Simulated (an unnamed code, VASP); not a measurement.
# HfS2: VASP beside the unnamed code

Wanted: the spread between two codes on one cell, functional and k mesh. The cell is taken from a series of runs on this material, whose earlier steps may have relaxed, scaled, displaced or heated it; both programs get it as it stands.

Main program and level: unnamed code; plane waves, with VASP 6.6.1 beside it; PBE.

## 1. Starting point

It takes space group P-3m1 (No. 164, trigonal). The conventional cell has a = 3.652 Å, b = 3.652 Å, c = 6.864 Å, α = 90.00°, β = 90.00°, γ = 120.00°. Nearest to Hf lie 6 S at 2.56 Å. S has 3 Hf at 2.56 Å nearest. Farther neighbours and most contacts between anions are not listed.

Structure file:

```cif
data_structure
_symmetry_space_group_name_H-M 'P-3m1'
_symmetry_Int_Tables_number 164
_cell_length_a 3.6520
_cell_length_b 3.6520
_cell_length_c 6.8642
_cell_angle_alpha 90.000
_cell_angle_beta 90.000
_cell_angle_gamma 120.000
_cell_volume 79.28
loop_
_atom_site_label
_atom_site_type_symbol
_atom_site_symmetry_multiplicity
_atom_site_Wyckoff_symbol
_atom_site_fract_x
_atom_site_fract_y
_atom_site_fract_z
_atom_site_occupancy
Hf1 Hf 1 a 0.00000 0.00000 0.00000 1
S1 S 2 d 0.66667 0.33333 0.78927 1
```

## 2. The unnamed code: zone-centre phonons, PBE

The unnamed code runs on its PAW soft_1 files.

Second derivatives magnify differences that forces hide, and they need a tight electronic threshold.

The input, input.yaml:

```yaml
crystal:
  lattice:
    - [3.6519607104, 0.0, 0.0]
    - [-1.8259803552, 3.1626907488, 0.0]
    - [0.0, 0.0, 6.8641974569]
  atoms:
    - { symbol: Hf, position: [0.0, 0.0, 0.0] }
    - { symbol: S, position: [0.6666666667, 0.3333333333, 0.7892674759] }
    - { symbol: S, position: [0.3333333333, 0.6666666667, 0.2107325241] }
kpoints:
  mp_grid: { grid: [9, 9, 4] }
hamiltonian:
  xc: pbe
  pseudopotentials: { kind: paw, paw: { folder: soft_1 } }
scf:
  occupations: { method: fixed }
output:
  eigenvalues: true
phonons:
  method: dfpt
  dielectric: true
  rigid_motions: translations
```

Launch:

```sh
$ dft run input.yaml --threads 4 --pin off --max-ram 8192MiB --backend cpu --events-out ev --progress --plain --runs-dir out
```

Numbers of over 12 decimals in the logs are rounded to 6 here.

Output:

```text
Engine: dft, x86_64-unknown-linux-gnu
Pseudopotentials: kind: paw
Pseudopotential: Hf, paw, valence charge 26, recommended cutoff 420 eV (normal), soft_1/Hf.paw
Pseudopotential: S, paw, valence charge 6, recommended cutoff 420 eV (normal), soft_1/S.paw
Functional definition: PBE
  parameter kappa = 0.804
  parameter beta = 0.066725
  exchange = pbe_x(kappa = kappa, mu = beta*pi^2/3)
  correlation = pbe_c(beta = beta)
Crystal: 3 atoms, lattice volume = 79.282 Å³
Basis set: ecut = 420 eV, 1511 PW (Γ), exchange–correlation on 50×50×96 points (8 copies of the dense FFT grid, shifted against one another)
Bands: 23, of which v1, the nominal top of the filled ones, is band 19 counted from 1 (18 counted from 0)
Symmetry: 12 space group operations
k-points: 95 of 324 (irreducible under 2 space group operations, time reversal used)
Non-local potential: Hf, projectors of the file, l = 0: 3, l = 1: 2, l = 2: 2, l = 3: 3
Non-local potential: S, projectors of the file, l = 0: 2, l = 1: 2, l = 2: 1
PAW form: soft (Blöchl's): semilocal exchange-correlation on the pseudo side does not see the compensation charge
PAW one-centre angular grid: Hf, 590 points (default); XC on 64 Gauss nodes
PAW one-centre angular grid: S, 110 points (default); XC on 64 Gauss nodes
Initial density: superposition of atomic densities (chi_scale 0.1, normalization cell, long waves kept (reshape's long-wave potential 0.18 eV rms))
Initial wavefunctions: pseudopotential atomic-orbital guess
Functional: x = pbe(κ = 0.804, μ = 0.219515), c = pbe(β = 0.066725)
SCF iter   1: F=—  HF=-17532.523357 eV  |F-HF|=—  |Δ(HF+E_count)|=         —  Δρ=5.36e-2  dr2=6.71e0  ethr=3.10e-3  ⟨swp⟩=5.2  Hψ=8750  notcnv=0  defer=149
preconditioner: auto → Resta (q_TF=auto, 2.414 Å⁻¹)  ε∞=4.4  [insulator: Δε(μ)=0.896 eV  Ē_g=12.319 eV  n_scr=22 (ndim 8)  ℏωp=22.8 eV  f_vac=0.187  ε∞_Penn≈4.4]
SCF iter   2: F=—  HF=-17531.233753 eV  |F-HF|=—  |Δ(HF+E_count)|=    1.29e0  Δρ=2.16e-2  dr2=5.76e-1  ethr=3.10e-3  ⟨swp⟩=3.4  Hψ=5445  notcnv=0  defer=161
SCF iter   3: F=—  HF=-17531.077835 eV  |F-HF|=—  |Δ(HF+E_count)|=   1.56e-1  Δρ=1.08e-2  dr2=1.40e-1  ethr=1.52e-3  ⟨swp⟩=2.0  Hψ=3813  notcnv=0  defer=176
SCF iter   4: F=—  HF=-17531.053144 eV  |F-HF|=—  |Δ(HF+E_count)|=   2.47e-2  Δρ=4.90e-3  dr2=2.22e-2  ethr=3.68e-4  ⟨swp⟩=2.0  Hψ=4190  notcnv=0  defer=180
SCF iter   5: F=—  HF=-17531.053267 eV  |F-HF|=—  |Δ(HF+E_count)|=   1.23e-4  Δρ=1.70e-3  dr2=3.64e-3  ethr=5.85e-5  ⟨swp⟩=2.0  Hψ=3779  notcnv=0  defer=185
SCF iter   6: F=—  HF=-17531.054930 eV  |F-HF|=—  |Δ(HF+E_count)|=   1.66e-3  Δρ=4.87e-4  dr2=3.11e-4  ethr=9.59e-6  ⟨swp⟩=2.0  Hψ=3797  notcnv=0  defer=187
SCF iter   7: F=—  HF=-17531.055406 eV  |F-HF|=—  |Δ(HF+E_count)|=   4.76e-4  Δρ=1.09e-4  dr2=2.19e-5  ethr=8.18e-7  ⟨swp⟩=2.0  Hψ=4125  notcnv=0  defer=174
SCF iter   8: F=—  HF=-17531.055446 eV  |F-HF|=—  |Δ(HF+E_count)|=   4.03e-5  Δρ=3.06e-5  dr2=9.81e-7  ethr=5.75e-8  ⟨swp⟩=2.2  Hψ=3630  notcnv=0  defer=133
SCF iter   9: F=—  HF=-17531.055449 eV  |F-HF|=—  |Δ(HF+E_count)|=   2.33e-6  Δρ=9.13e-6  dr2=8.61e-8  ethr=2.58e-9  ⟨swp⟩=2.1  Hψ=3982  notcnv=0  defer=31
SCF iter  10: F=—  HF=-17531.055449 eV  |F-HF|=—  |Δ(HF+E_count)|=   2.04e-7  Δρ=2.53e-6  dr2=1.03e-8  ethr=2.27e-10  ⟨swp⟩=2.2  Hψ=3629  notcnv=0  defer=33
SCF iter  11: F=—  HF=-17531.055449 eV  |F-HF|=—  |Δ(HF+E_count)|=   8.91e-9  Δρ=1.12e-6  dr2=1.74e-9  ethr=2.71e-11  ⟨swp⟩=2.0  Hψ=3610  notcnv=0  defer=33
SCF iter  12: F=-17531.055449 eV  HF=-17531.055449 eV  |F-HF|=2.18e-11  |Δ(HF+E_count)|=  7.64e-10  Δρ=2.77e-7  dr2=7.67e-11  ethr=1.00e-12  ⟨swp⟩=11.1  Hψ=16821  notcnv=0
SCF 1 converged in 12 iterations: F = -17531.055449 eV  dr2 = 7.67e-11
  greatest PAW one-centre occupation: 0.999 electrons in one spin orbital (limit 2), on the Hf atom at site 0 (counted from 0), in its partial waves of l = 0
NSCF: frozen V_eff on 4 k-points
DFPT response loops at Γ: preconditioner auto → none (the input reference at scf.mixing.eps_inf says where Resta's filter doesn't serve); β = 0.50; Broyden in place of MSR1
── the response to a field inside a basis, on 12×12×6 k-points: an SCF that follows is theirs, and a resumed run solves both again ──
Bands: 20, of which v1, the nominal top of the filled ones, is band 19 counted from 1 (18 counted from 0)
k-points: 234 of 864 (irreducible under 4 space group operations)
Initial density: handed on by an earlier stage of this run
Initial wavefunctions: pseudopotential atomic-orbital guess (no wavefunctions were taken with the density)
Eigensolver: Dense (234 Hₖ)
SCF iter   1: F=—  HF=-17531.051624 eV  |F-HF|=—  |Δ(HF+E_count)|=         —  Δρ=1.14e-4  dr2=3.61e-6  ethr=1.00e-1
preconditioner: auto → Resta (q_TF=auto, 2.414 Å⁻¹)  ε∞=6.2  [insulator: Δε(μ)=1.319 eV  Ē_g=10.052 eV  n_scr=22 (ndim 8)  ℏωp=22.8 eV  f_vac=0.219  ε∞_Penn≈6.2]
SCF iter   2: F=—  HF=-17531.051623 eV  |F-HF|=—  |Δ(HF+E_count)|=   6.46e-7  Δρ=6.92e-5  dr2=1.78e-6  ethr=9.50e-9
SCF iter   3: F=—  HF=-17531.051624 eV  |F-HF|=—  |Δ(HF+E_count)|=   3.71e-7  Δρ=3.32e-5  dr2=2.14e-7  ethr=4.68e-9
SCF iter   4: F=-17531.051624 eV  HF=-17531.051624 eV  |F-HF|=1.60e-8  |Δ(HF+E_count)|=   2.05e-7  Δρ=8.26e-6  dr2=1.75e-8  ethr=5.64e-10
SCF 1 converged in 4 iterations: F = -17531.051624 eV  dr2 = 1.75e-8
DFPT response loops at Γ: mixed as the last ones told, above
WARN: field response: ε∞ stands inside a basis, on 12×12×6 points; the force constants stand on the 9×9×4 k-mesh, whose period is 13.48 times the interband length at k = (0.0000, 0.0000, -0.5000), direct gap 2.080 eV, under 14: take them and everything formed from them as unconverged, and compare with a denser kpoints.mp_grid
SCF converged after 12 iterations
Free energy (F): -17531.055449 eV
Harris-Foulkes:  -17531.055449 eV  (|F-HF|=2.18e-11)
Internal energy: -17531.055449 eV  (E = F + TS)
E sigma→0 (E₀):  -17531.055449 eV
Fermi energy:    6.055950 eV
--- Per-component energies (eV) ---
  E_band       = -318.420306
  E_kinetic    = 614.929201
  E_local      = -10884.000822  (includes V_loc(G=0)·N_el)
  E_nonlocal   = 129.907970
  E_hartree    = 5159.022428
  E_xc         = -443.439430
  E_vxc        = -418.915233  (∫ρ·V_xc dr)
  E_paw        = -8914.584365  (= ΣΔE_a)
  E_vpaw       = -78.387163  (= ΣTr[D̂ρ^β])
  E_aug_tail   = 0.000082  (compensation charges beyond the density's cutoff)
  E_ewald      = -3192.890513
  E_smearing   = -0.000000  (= −TS)
  E_closure    = -0.000000  (closes the sum)
  Σ components = -17531.055449   (vs F -17531.055449, Δ=0.00e0)
--- Band table (eV; the first three rows and the last of 95) ---
  k-point 0: bands = [... 15 lower, 3.4484, 5.5805, 6.0560, 6.0560, 8.1247, 8.1247, 8.7649, 11.2672]
  k-point 1: bands = [... 15 lower, 3.4506, 5.2313, 6.0476, 6.0476, 8.1219, 8.1219, 8.8888, 11.7494]
  k-point 2: bands = [... 15 lower, 3.4528, 4.8904, 6.0394, 6.0394, 8.1191, 8.1191, 8.9740, 11.7874]
  k-point 94: bands = [... 15 lower, 3.5865, 3.9515, 4.0639, 5.0970, 8.6385, 8.8873, 10.1889, 11.3324]
--- Phonons (Γ-DFPT): 4 representative perturbations + reference, on 95 of 324 k-points (Σ response iterations 16) ---
  k mesh reduced under 2 symmetry operations, with k and −k counted as one. Each operation leaves every solved perturbation unchanged. A smaller set is not considered because the run solves the response to a homogeneous field
  ASR residual: 3.917e-5 → 0.000e0 eV/Å²; symmetrization residual: 7.385e-5 eV/Å²
  ASR residual per site (eV/Å²): 3.92e-5 3.51e-5 3.51e-5
  Γ frequencies (cm⁻¹): 0.00 0.00 0.00 141.12 141.12 249.96 249.96 301.63 314.27
  ε∞ (high-frequency dielectric tensor):
        8.659354    -0.000000     0.000000
       -0.000000     8.659354     0.000000
        0.000000     0.000000     3.231504
  ε⁰ (static dielectric tensor: ions relaxed, cell fixed):
       38.395686    -0.000000     0.000000
       -0.000000    38.395686     0.000000
        0.000000     0.000000     3.480930
  ε⁰ − ε∞ (ionic part):
       29.736332    -0.000000     0.000000
       -0.000000    29.736332     0.000000
        0.000000     0.000000     0.249426
  softest optical mode at Γ: 141.12 cm⁻¹; the repairs (sum rule, projections) moved no ω² at Γ by more than (2.44 cm⁻¹)²
  Born effective charges Z* (e; rows j = field, columns β = displacement):
    site 0:
         6.70907   -0.00000    0.00000
        -0.00000    6.70907    0.00000
         0.00000    0.00000    1.31332
    site 1:
        -3.35454    0.00000    0.00000
         0.00000   -3.35454   -0.00000
         0.00000   -0.00000   -0.65666
    site 2:
        -3.35454    0.00000   -0.00000
         0.00000   -3.35454   -0.00000
        -0.00000   -0.00000   -0.65666
  Z* charge neutrality: 2.207e-3 e pre-enforcement
  solved inside a basis spanned on kpoints, on 12×12×6 k-points, its susceptibility summed on 16×16×8: ε∞ is read to err by 3.2e-2, Z* by 4.4e-2 e (field_mesh: kpoints solves on kpoints); Z* is corrected for what the basis lacks
  optical modes at Γ without the LO–TO term, one row a degenerate level:
      ω (cm⁻¹)  modes    IR ((D/Å)²/amu)
        141.12      2            44.0272
        249.96      2             0.0000
        301.63      1             0.8435
        314.27      1             0.0000
  optical modes at Γ + LO–TO along q̂ = [1.0000, 0.0000, 0.0000]:
      ω (cm⁻¹)  modes    IR ((D/Å)²/amu)
        141.12      1            22.0136
        249.96      2             0.0000
[...]
optical modes at Γ + LO–TO along q̂ = [0.0000, 1.0000, 0.0000]:
      ω (cm⁻¹)  modes    IR ((D/Å)²/amu)
[...]
249.96      2             0.0000
        297.16      1            22.0136
        301.63      1             0.8435
        314.27      1             0.0000
  optical modes at Γ + LO–TO along q̂ = [0.0000, 0.0000, 1.0000]:
      ω (cm⁻¹)  modes    IR ((D/Å)²/amu)
        141.12      2            44.0272
        249.96      2             0.0000
        313.06      1             0.8435
        314.27      1             0.0000
```

Run time: 2.4 min. Hardware: 4 threads of AMD EPYC (Zen 3), shared host; peak memory 1.4 GiB.

(Part 1 of 3 ends here.)

[Lines on the potential files, build, host, timing and source positions are cut from VASP's logs without a mark.]

[Logs are printed without paths, hosts, clocks, repeated set-up lines and the standing remarks that a program may print on its own settings, such as how far it seeks lower states.]

[Hosts, paths, dates, database ids (printed as entryN), source tags and the programs' standing remarks are cut or masked in the printed files.]

[VASP runs that did not converge can be left out without a line of their own.]
